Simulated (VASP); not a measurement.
# TaC: structure and properties in VASP, part 4 of 4

Aim: relax TaC, then compute properties on the relaxed cell. The start is a cell from a database of measured crystal structures.

VASP 6.6.1; PBE with D3(BJ); plane waves and PAW (Ta_pv, C).

Still holding for the runs below: This run has no spin polarisation. Its electron count is odd, so without a moment it is a metal by construction. The k-mesh is coarse for a metal.

So far. Step 6 (Zone-centre phonons (PBE + D3(BJ))): The three acoustic modes come out at zero, and all others are real. By the characters of their eigenvectors the optical modes sort into (cm⁻¹) infrared active: T1u 561. Step 7 (Volume scan with PBE + D3(BJ)): The pressure here is 24.02 GPa.

The database entry behind the starting cell differs from later determinations by our own check (0.1 to 0.3 % short, probably kX units), so it need not match the best structure at ambient conditions.

## Step 8: Volume scan with PBE + D3(BJ) (run 2)

Contents of INCAR:

```
SYSTEM = TaC
PREC = Accurate
ENCUT = 520
EDIFF = 1E-06
NELM = 100
ISMEAR = 0
SIGMA = 0.05
LREAL = .FALSE.
ALGO = Normal
GGA = PE
IVDW = 12
NBANDS = 13
LORBIT = 11
LWAVE = .FALSE.
LCHARG = .FALSE.
KPAR = 2
ISIF = 2
```

Contents of POSCAR:

```
TaC
1.0
    0.0000000000      2.1942824065      2.1942824065
    2.1942824065      0.0000000000      2.1942824065
    2.1942824065      2.1942824065      0.0000000000
Ta C
1 1
Direct
    0.0000000000      0.0000000000      0.0000000000
    0.5000000000      0.5000000000      0.5000000000
```

Contents of KPOINTS:

```
Automatic mesh
0
Gamma
9 9 9
0 0 0
```

PAW data sets: Ta_pv and C (PBE family, release 64).

On the command line:

```sh
$ mpirun -np 2 vasp_std
```

Output:

```text
[... set-up lines as in an earlier step ...]
 entering main loop
       N       E                     dE             d eps       ncg     rms          rms(c)
DAV:   1     0.795272496868E+02    0.79527E+02   -0.79123E+03   910   0.114E+03
DAV:   2    -0.228892282043E+02   -0.10242E+03   -0.98043E+02  1115   0.296E+02
DAV:   3    -0.255711535950E+02   -0.26819E+01   -0.26645E+01  1085   0.437E+01
DAV:   4    -0.255875449452E+02   -0.16391E-01   -0.16388E-01  1020   0.385E+00
DAV:   5    -0.255876512264E+02   -0.10628E-03   -0.10628E-03  1101   0.277E-01    0.269E+01
DAV:   6    -0.221408407994E+02    0.34468E+01   -0.89611E+00  1050   0.271E+01    0.102E+01
DAV:   7    -0.221277059125E+02    0.13135E-01   -0.45652E-01  1045   0.520E+00    0.639E+00
DAV:   8    -0.221057499610E+02    0.21956E-01   -0.87710E-02  1080   0.228E+00    0.126E+00
DAV:   9    -0.220999196115E+02    0.58303E-02   -0.14035E-02  1040   0.786E-01    0.120E-01
DAV:  10    -0.220999632873E+02   -0.43676E-04   -0.72538E-04  1070   0.318E-01    0.516E-02
DAV:  11    -0.220999369292E+02    0.26358E-04   -0.47524E-05  1080   0.731E-02    0.996E-03
DAV:  12    -0.220999357003E+02    0.12289E-05   -0.79600E-06  1075   0.254E-02    0.300E-03
DAV:  13    -0.220999352512E+02    0.44901E-06   -0.18988E-07   490   0.425E-03
   1 F= -.23064039E+02 E0= -.23063064E+02  d E =-.195066E-02
```

Run time: 4 s. Hardware: 2 MPI ranks of AMD EPYC 9R14 (Zen 4), shared host; peak memory 0.25 GiB; 6.7 s of CPU time.

OUTCAR, selected parts (step 8):

```text
   ENCUT  =  520.0 eV  38.22 Ry    6.18 a.u.   5.77  5.77  5.77*2*pi/ulx,y,z

   NELECT =      15.0000    total number of electrons

 E-fermi :   8.8159

 k-point     1 :       0.0000    0.0000    0.0000
  band No.  band energies     occupation
    ...
      6       7.4304      2.00000
      7       7.4304      2.00000
      8       8.3818      2.00000
      9       8.3818      2.00000
     10       8.3818      2.00000
     11       9.5574      0.00000
     12       9.5574      0.00000
     13      16.0004      0.00000

 Edisp (eV)   -0.96410

  Total       2.00050     2.00050     2.00050    -0.00000     0.00000     0.00000
  in kB     151.68496   151.68496   151.68496    -0.00000     0.00000     0.00000
  external pressure =      151.68 kB  Pullay stress =        0.00 kB

 POSITION                                       TOTAL-FORCE (eV/Angst)
 -----------------------------------------------------------------------------------
      0.00000      0.00000      0.00000         0.000000      0.000000     -0.000000
      2.19428      2.19428      2.19428        -0.000000      0.000000      0.000000
 -----------------------------------------------------------------------------------
    total drift:                                0.000000     -0.000000     -0.000000

  FREE ENERGIE OF THE ION-ELECTRON SYSTEM (eV)
  ---------------------------------------------------
  free  energy   TOTEN  =       -23.0640388883 eV

  energy  without entropy=      -23.0620882310  energy(sigma->0) =      -23.06306356

[... 4 parts as in an earlier step ...]

[... 12 further parts left out ...]
```

This step gave:

```yaml
free_energy_toten: -23.06 eV
energy_at_zero_smearing: -23.06 eV
fermi_energy: 8.816 eV
pressure: 15.17 GPa
```

The pressure falls from 24.02 to 15.17 GPa.

The run ends at a pressure of 15.17 GPa.

## Step 9: Volume scan with PBE + D3(BJ) (run 3)

INCAR is that of step 8.

Contents of POSCAR:

```
TaC
1.0
    0.0000000000      2.2094158669      2.2094158669
    2.2094158669      0.0000000000      2.2094158669
    2.2094158669      2.2094158669      0.0000000000
Ta C
1 1
Direct
    0.0000000000      0.0000000000      0.0000000000
    0.5000000000      0.5000000000      0.5000000000
```

KPOINTS is that of step 8.

On the command line:

```sh
$ mpirun -np 2 vasp_std
```

Output:

```text
[... set-up lines as in an earlier step ...]
 entering main loop
       N       E                     dE             d eps       ncg     rms          rms(c)
DAV:   1     0.800739734261E+02    0.80074E+02   -0.79640E+03   910   0.114E+03
DAV:   2    -0.229673282590E+02   -0.10304E+03   -0.98988E+02  1120   0.302E+02
DAV:   3    -0.256255238122E+02   -0.26582E+01   -0.26399E+01  1090   0.436E+01
DAV:   4    -0.256420331587E+02   -0.16509E-01   -0.16504E-01  1025   0.389E+00
[...]
DAV:  11    -0.221512121290E+02    0.30912E-04   -0.54394E-05  1075   0.773E-02    0.101E-02
DAV:  12    -0.221512109698E+02    0.11592E-05   -0.91883E-06  1050   0.269E-02    0.330E-03
DAV:  13    -0.221512104446E+02    0.52513E-06   -0.21072E-07   500   0.450E-03
   1 F= -.23094788E+02 E0= -.23093869E+02  d E =-.183738E-02
```

Elapsed: 4 s, on 2 MPI ranks; peak memory 0.24 GiB; 6.9 s of CPU time.

OUTCAR, selected parts (step 9):

```text
 Edisp (eV)   -0.94358

  Total       0.96906     0.96906     0.96906    -0.00000    -0.00000     0.00000
  in kB      71.97763    71.97763    71.97763    -0.00000    -0.00000     0.00000
  external pressure =       71.98 kB  Pullay stress =        0.00 kB

 POSITION                                       TOTAL-FORCE (eV/Angst)
 -----------------------------------------------------------------------------------
      0.00000      0.00000      0.00000        -0.000000     -0.000000     -0.000000
      2.20942      2.20942      2.20942         0.000000      0.000000      0.000000
 -----------------------------------------------------------------------------------
    total drift:                                0.000000     -0.000000     -0.000000

  FREE ENERGIE OF THE ION-ELECTRON SYSTEM (eV)
  ---------------------------------------------------
  free  energy   TOTEN  =       -23.0947880600 eV

  energy  without entropy=      -23.0929506798  energy(sigma->0) =      -23.09386937

[... 1 part as in an earlier step ...]

[... 2 further parts left out ...]
[key lines of the parts left out:]
E-fermi :   8.6043
```

The pressure falls from 15.17 to 7.20 GPa.

The run ends at a pressure of 7.20 GPa.

## Step 10: Volume scan with PBE + D3(BJ) (run 4)

INCAR is that of step 9.

Contents of POSCAR:

```
TaC
1.0
    0.0000000000      2.2243448053      2.2243448053
    2.2243448053      0.0000000000      2.2243448053
    2.2243448053      2.2243448053      0.0000000000
Ta C
1 1
Direct
    0.0000000000      0.0000000000      0.0000000000
    0.5000000000      0.5000000000      0.5000000000
```

KPOINTS is that of step 9.

On the command line:

```sh
$ mpirun -np 2 vasp_std
```

Output:

```text
[... set-up lines as in an earlier step ...]
 entering main loop
       N       E                     dE             d eps       ncg     rms          rms(c)
DAV:   1     0.828863144497E+02    0.82886E+02   -0.79884E+03   910   0.113E+03
DAV:   2    -0.228606850248E+02   -0.10575E+03   -0.10167E+03  1130   0.304E+02
DAV:   3    -0.256591275842E+02   -0.27984E+01   -0.27788E+01  1050   0.449E+01
DAV:   4    -0.256766111723E+02   -0.17484E-01   -0.17477E-01  1040   0.397E+00
[...]
DAV:  11    -0.221808494221E+02    0.35253E-04   -0.61319E-05  1070   0.807E-02    0.103E-02
DAV:  12    -0.221808483484E+02    0.10736E-05   -0.10249E-05  1060   0.279E-02    0.351E-03
DAV:  13    -0.221808477640E+02    0.58446E-06   -0.21245E-07   495   0.455E-03
   1 F= -.23104722E+02 E0= -.23103842E+02  d E =-.175892E-02
```

Run time: 4 s. Hardware: 2 MPI ranks; peak memory 0.25 GiB.

From OUTCAR (step 10):

```text
 Edisp (eV)   -0.92387

  Total       0.00247     0.00247     0.00247     0.00000     0.00000     0.00000
  in kB       0.17979     0.17979     0.17979     0.00000     0.00000     0.00000
  external pressure =        0.18 kB  Pullay stress =        0.00 kB

 POSITION                                       TOTAL-FORCE (eV/Angst)
 -----------------------------------------------------------------------------------
      0.00000      0.00000      0.00000        -0.000000      0.000000      0.000000
      2.22434      2.22434      2.22434         0.000000      0.000000     -0.000000
 -----------------------------------------------------------------------------------
    total drift:                                0.000000     -0.000000     -0.000000

  FREE ENERGIE OF THE ION-ELECTRON SYSTEM (eV)
  ---------------------------------------------------
  free  energy   TOTEN  =       -23.1047216380 eV

  energy  without entropy=      -23.1029627138  energy(sigma->0) =      -23.10384218

[... 2 parts as in an earlier step ...]

[... 1 further part left out ...]
[key lines of the parts left out:]
E-fermi :   8.3992
```

The pressure falls from 7.20 to 0.02 GPa.

The run ends at a pressure of 0.02 GPa.

## Step 11: Volume scan with PBE + D3(BJ) (run 5)

INCAR is that of step 10.

Contents of POSCAR:

```
TaC
1.0
    0.0000000000      2.2390759949      2.2390759949
    2.2390759949      0.0000000000      2.2390759949
    2.2390759949      2.2390759949      0.0000000000
Ta C
1 1
Direct
    0.0000000000      0.0000000000      0.0000000000
    0.5000000000      0.5000000000      0.5000000000
```

KPOINTS is that of step 10.

On the command line:

```sh
$ mpirun -np 2 vasp_std
```

Output:

```text
[... set-up lines as in an earlier step ...]
 entering main loop
       N       E                     dE             d eps       ncg     rms          rms(c)
DAV:   1     0.817237897999E+02    0.81724E+02   -0.80574E+03   910   0.113E+03
DAV:   2    -0.227506639414E+02   -0.10447E+03   -0.99471E+02  1115   0.295E+02
DAV:   3    -0.256737100266E+02   -0.29230E+01   -0.29041E+01  1058   0.454E+01
DAV:   4    -0.256932719474E+02   -0.19562E-01   -0.19553E-01  1030   0.398E+00
[...]
DAV:  11    -0.221909639565E+02    0.40496E-04   -0.69247E-05  1070   0.840E-02    0.107E-02
DAV:  12    -0.221909629339E+02    0.10226E-05   -0.11600E-05  1050   0.291E-02    0.365E-03
DAV:  13    -0.221909623059E+02    0.62807E-06   -0.20391E-07   505   0.450E-03
   1 F= -.23095909E+02 E0= -.23095056E+02  d E =-.170671E-02
```

Elapsed: 4 s, on 2 MPI ranks; peak memory 0.24 GiB; 6.8 s of CPU time.

Parts of OUTCAR (step 11):

```text
 Edisp (eV)   -0.90495

  Total      -0.90317    -0.90317    -0.90317     0.00000    -0.00000    -0.00000
  in kB     -64.45328   -64.45328   -64.45328     0.00000    -0.00000    -0.00000
  external pressure =      -64.45 kB  Pullay stress =        0.00 kB

 POSITION                                       TOTAL-FORCE (eV/Angst)
 -----------------------------------------------------------------------------------
      0.00000      0.00000      0.00000         0.000000      0.000000      0.000000
      2.23908      2.23908      2.23908        -0.000000     -0.000000      0.000000
 -----------------------------------------------------------------------------------
    total drift:                                0.000000     -0.000000     -0.000000

  FREE ENERGIE OF THE ION-ELECTRON SYSTEM (eV)
  ---------------------------------------------------
  free  energy   TOTEN  =       -23.0959089516 eV

  energy  without entropy=      -23.0942022386  energy(sigma->0) =      -23.09505560

[... 1 part as in an earlier step ...]

[... 2 further parts left out ...]
[key lines of the parts left out:]
E-fermi :   8.2002
```

The pressure falls from 0.02 to -6.45 GPa.

The run ends at a pressure of -6.45 GPa.

## Step 12: Volume scan with PBE + D3(BJ) (run 6)

INCAR is that of step 11.

Contents of POSCAR:

```
TaC
1.0
    0.0000000000      2.2536158568      2.2536158568
    2.2536158568      0.0000000000      2.2536158568
    2.2536158568      2.2536158568      0.0000000000
Ta C
1 1
Direct
    0.0000000000      0.0000000000      0.0000000000
    0.5000000000      0.5000000000      0.5000000000
```

KPOINTS is that of step 11.

On the command line:

```sh
$ mpirun -np 2 vasp_std
```

Output:

```text
[... set-up lines as in an earlier step ...]
 entering main loop
       N       E                     dE             d eps       ncg     rms          rms(c)
DAV:   1     0.763998039122E+02    0.76400E+02   -0.78880E+03   910   0.113E+03
DAV:   2    -0.228990813453E+02   -0.99299E+02   -0.95340E+02  1125   0.291E+02
DAV:   3    -0.256736849203E+02   -0.27746E+01   -0.27528E+01  1100   0.436E+01
DAV:   4    -0.256938383163E+02   -0.20153E-01   -0.20142E-01  1005   0.403E+00
[...]
DAV:  11    -0.221835248285E+02    0.45046E-04   -0.77404E-05  1093   0.866E-02    0.111E-02
DAV:  12    -0.221835239297E+02    0.89884E-06   -0.12162E-05  1045   0.293E-02    0.366E-03
DAV:  13    -0.221835232871E+02    0.64258E-06   -0.16438E-07   490   0.413E-03
   1 F= -.23070277E+02 E0= -.23069441E+02  d E =-.167312E-02
```

Elapsed: 4 s, on 2 MPI ranks; peak memory 0.25 GiB.

Parts of OUTCAR (step 12):

```text
 Edisp (eV)   -0.88675

  Total      -1.75296    -1.75296    -1.75296     0.00000     0.00000     0.00000
  in kB    -122.69139  -122.69139  -122.69139     0.00000     0.00000     0.00000
  external pressure =     -122.69 kB  Pullay stress =        0.00 kB

 POSITION                                       TOTAL-FORCE (eV/Angst)
 -----------------------------------------------------------------------------------
      0.00000      0.00000      0.00000         0.000000      0.000000     -0.000000
      2.25362      2.25362      2.25362         0.000000     -0.000000      0.000000
 -----------------------------------------------------------------------------------
    total drift:                                0.000000     -0.000000     -0.000000

  FREE ENERGIE OF THE ION-ELECTRON SYSTEM (eV)
  ---------------------------------------------------
  free  energy   TOTEN  =       -23.0702773393 eV

  energy  without entropy=      -23.0686042171  energy(sigma->0) =      -23.06944078

[... 1 part as in an earlier step ...]

[... 2 further parts left out ...]
[key lines of the parts left out:]
E-fermi :   8.0069
```

The pressure falls from -6.45 to -12.27 GPa.

The run ends at a pressure of -12.27 GPa.

## Step 13: Volume scan with PBE + D3(BJ) (run 7)

A prediction first. A parabola through the 6 pressures of evenly scaled cells so far, P = 0.00 -341.7 t +746 t² GPa with t = ln(V/V₁) and V₁ the volume at scale 1, gives -17.37 GPa at t = +0.0583.

INCAR is that of step 12.

Contents of POSCAR:

```
TaC
1.0
    0.0000000000      2.2679704850      2.2679704850
    2.2679704850      0.0000000000      2.2679704850
    2.2679704850      2.2679704850      0.0000000000
Ta C
1 1
Direct
    0.0000000000      0.0000000000      0.0000000000
    0.5000000000      0.5000000000      0.5000000000
```

KPOINTS is that of step 12.

On the command line:

```sh
$ mpirun -np 2 vasp_std
```

Output:

```text
[... set-up lines as in an earlier step ...]
 entering main loop
       N       E                     dE             d eps       ncg     rms          rms(c)
DAV:   1     0.807335148569E+02    0.80734E+02   -0.81030E+03   910   0.113E+03
DAV:   2    -0.225888597024E+02   -0.10332E+03   -0.98570E+02  1150   0.293E+02
DAV:   3    -0.256560643232E+02   -0.30672E+01   -0.30419E+01  1083   0.455E+01
DAV:   4    -0.256798238703E+02   -0.23760E-01   -0.23750E-01  1015   0.427E+00
[...]
DAV:  11    -0.221601555266E+02    0.50668E-04   -0.88749E-05  1088   0.898E-02    0.114E-02
DAV:  12    -0.221601548475E+02    0.67905E-06   -0.12210E-05  1035   0.291E-02    0.359E-03
DAV:  13    -0.221601542124E+02    0.63512E-06   -0.12931E-07   500   0.357E-03
   1 F= -.23029409E+02 E0= -.23028582E+02  d E =-.165376E-02
```

Elapsed: 4 s, on 2 MPI ranks; peak memory 0.25 GiB; 6.8 s of CPU time.

Parts of OUTCAR (step 13):

```text
 Edisp (eV)   -0.86926

  Total      -2.54992    -2.54992    -2.54992     0.00000     0.00000    -0.00000
  in kB    -175.10324  -175.10324  -175.10324     0.00000     0.00000    -0.00000
  external pressure =     -175.10 kB  Pullay stress =        0.00 kB

 POSITION                                       TOTAL-FORCE (eV/Angst)
 -----------------------------------------------------------------------------------
      0.00000      0.00000      0.00000         0.000000     -0.000000      0.000000
      2.26797      2.26797      2.26797        -0.000000      0.000000     -0.000000
 -----------------------------------------------------------------------------------
    total drift:                                0.000000     -0.000000     -0.000000

  FREE ENERGIE OF THE ION-ELECTRON SYSTEM (eV)
  ---------------------------------------------------
  free  energy   TOTEN  =       -23.0294092554 eV

  energy  without entropy=      -23.0277554970  energy(sigma->0) =      -23.02858238

[... 1 part as in an earlier step ...]

[... 2 further parts left out ...]
[key lines of the parts left out:]
E-fermi :   7.8190
```

The pressure falls from -12.27 to -17.51 GPa. The parabola predicted -17.37 GPa, +0.14 GPa off.

## Step 14: Side by side

Times are for 2 MPI ranks of AMD EPYC 9R14 (Zen 4), shared host. The runs compared:

| no. | volume scale | energy above the lowest point (meV/atom) | pressure (GPa) | time | memory (GiB) |
| --- | --- | --- | --- | --- | --- |
| 1 | 0.94 | 47.33 | 24.02 | 4 s | 0.25 |
| 2 | 0.96 | 20.39 | 15.17 | 4 s | 0.25 |
| 3 | 0.98 | 4.99 | 7.198 | 4 s | 0.24 |
| 4 | 1 | 0 | 0.01798 | 4 s | 0.25 |
| 5 | 1.02 | 4.39 | -6.445 | 4 s | 0.24 |
| 6 | 1.04 | 17.2 | -12.27 | 4 s | 0.25 |
| 7 | 1.06 | 37.63 | -17.51 | 4 s | 0.25 |

## Step 15: Fit for PBE + D3(BJ)

This step: Birch-Murnaghan fit, PBE with D3(BJ); plane waves and PAW (VASP 6.6.1).

Derived from the runs above.

Numbers from this step:

- pressure derivative of the bulk modulus: 4.228
- r.m.s. error of the fit: 5.28e-6 eV/atom
- minimum inside the sampled range: yes
- bulk modulus: 340.2 GPa
- equilibrium volume of the fit: 11.01 Å³/atom

The energy above the fitted minimum by volume:

| volume (Å³/atom) | energy above the fitted minimum (eV/atom) |
| --- | --- |
| 10.345 | 0.0473 |
| 10.565 | 0.0204 |
| 10.785 | 0.00498 |
| 11.005 | -3.4e-6 |
| 11.226 | 0.00439 |
| 11.446 | 0.0172 |
| 11.666 | 0.0376 |

The fitted volume lies +0.03 % from the relaxed one.

## Step 16: Results

```json
{"relaxed volume": "11.01 Å³/atom", "relaxed conventional cell a, b, c": "4.449, 4.449, 4.449 Å", "space group after relaxing, within 0.02 Å": "Fm-3m (No. 225)", "band gap": "none, a metal", "DOS at the Fermi level": "0.623 states/eV/cell", "highest zone-centre mode": "561 cm⁻¹", "bulk modulus from the fit": "340 GPa", "volume from the fit": "11.0 Å³/atom"}
```

With PBE + D3(BJ), TaC relaxes to 11.01 Å³/atom in space group Fm-3m (held by the symmetry of the run), comes out as a metal and has a bulk modulus of 340 GPa. Against the listed cell the volume lies +0.2 %. Band structure (PBE + D3(BJ)): Of the bands kept, 3 cross the Fermi level on this path. Zone-centre phonons (PBE + D3(BJ)): The highest mode in this list at Γ, 561.3 cm⁻¹, is mostly motion of C (94 % of the kinetic energy). Spin-orbit coupling is left out, and with elements this heavy it would split and shift bands near the Fermi level. The k-sampling is coarse for a metal, so the Fermi level, pressures and the shape of the cell carry errors. With an odd electron count and no spin the cell is a metal by construction. Modes at Γ alone can't show that the crystal is stable at other wave vectors. No search among competing phases was made, and a listed structure need not be the one stable at ambient conditions. All values are for a static lattice at zero temperature.

[Lines on the potential files, build, host, timing and source positions are cut from VASP's logs without a mark.]

[Logs are printed without paths, hosts, clocks, repeated set-up lines and the standing remarks that a program may print on its own settings, such as how far it seeks lower states.]

[Hosts, paths, dates, database ids (printed as entryN), source tags and the programs' standing remarks are cut or masked in the printed files.]

[A measured line is paired with the nearest computed mode of its activity, which favours agreement.]

[In band tables of VASP the shares of atoms and orbitals are scaled to a sum of 1 inside the atoms' spheres.]
